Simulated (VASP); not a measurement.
Write the native input for VASP 6.6.1 that does the following.

| Quantity | Value |
| --- | --- |
| Task | single point |
| Functional | PBEsol |
| Potentials or basis | VASP PAW PBE potentials, release 64 (V_sv, W_sv) |
| Cutoff | 500 eV |
| k mesh | 5 × 5 × 5 |
| Occupations | gaussian, width 0.1 eV |
| Spin | collinear spin, ferromagnetic start |
| Starting moments | [1.5, 0.0, 0.0, 0.0] μB |
| Dipole correction | no |
| Further INCAR settings | ALGO = Normal; EDIFF = 1e-06; NBANDS = 40 |

The structure of VW3 lies in POSCAR:

```
VW3
1.0
    0.0000000000      3.1047249588      3.1047249588
    3.1047249588      0.0000000000      3.1047249588
    3.1047249588      3.1047249588      0.0000000000
V W
1 3
Direct
    0.0000000000      0.0000000000      0.0000000000
    0.2500000000      0.2500000000      0.2500000000
    0.7500000000      0.7500000000      0.7500000000
    0.5000000000      0.5000000000      0.5000000000
```

The input as run:

INCAR

```
SYSTEM = VW3
PREC = Accurate
ENCUT = 500
EDIFF = 1E-6
ISMEAR = 0
SIGMA = 0.1
LREAL = .False.
LASPH = .True.
NELM = 200
ALGO = Normal
ISIF = 2
LWAVE = .False.
LCHARG = .False.
ISPIN = 2
MAGMOM = 1.5 0 0 0
LORBIT = 11
LMAXMIX = 4
GGA = PS
NBANDS = 40
GGA_COMPAT = .False.
```

KPOINTS

```
regular mesh
0
Gamma
  5 5 5
  0 0 0
```

Potentials or basis: VASP PAW PBE potentials, release 64 (V_sv, W_sv).

Launch:

```console
$ cat potpaw_PBE.64/V_sv/POTCAR potpaw_PBE.64/W_sv/POTCAR > POTCAR
$ mpirun -np 1 vasp_std > vasp.out
```

It gave:

```json
{"Pressure": "0.6 GPa", "Net moment": "0.00 μB per cell", "Valence electrons inside the program's atomic spheres": "V 11.67; W 12.14, 12.22 (each value once)"}
```

Caveat: the PAW data sets were made with another functional, which shifts forces and pressure a little.

Wall time 39 s on 1 thread of Intel(R) Xeon(R) Platinum 8375C CPU @ 2.90GHz (Ice Lake), with other jobs on the host, peak memory 0.21 GiB.
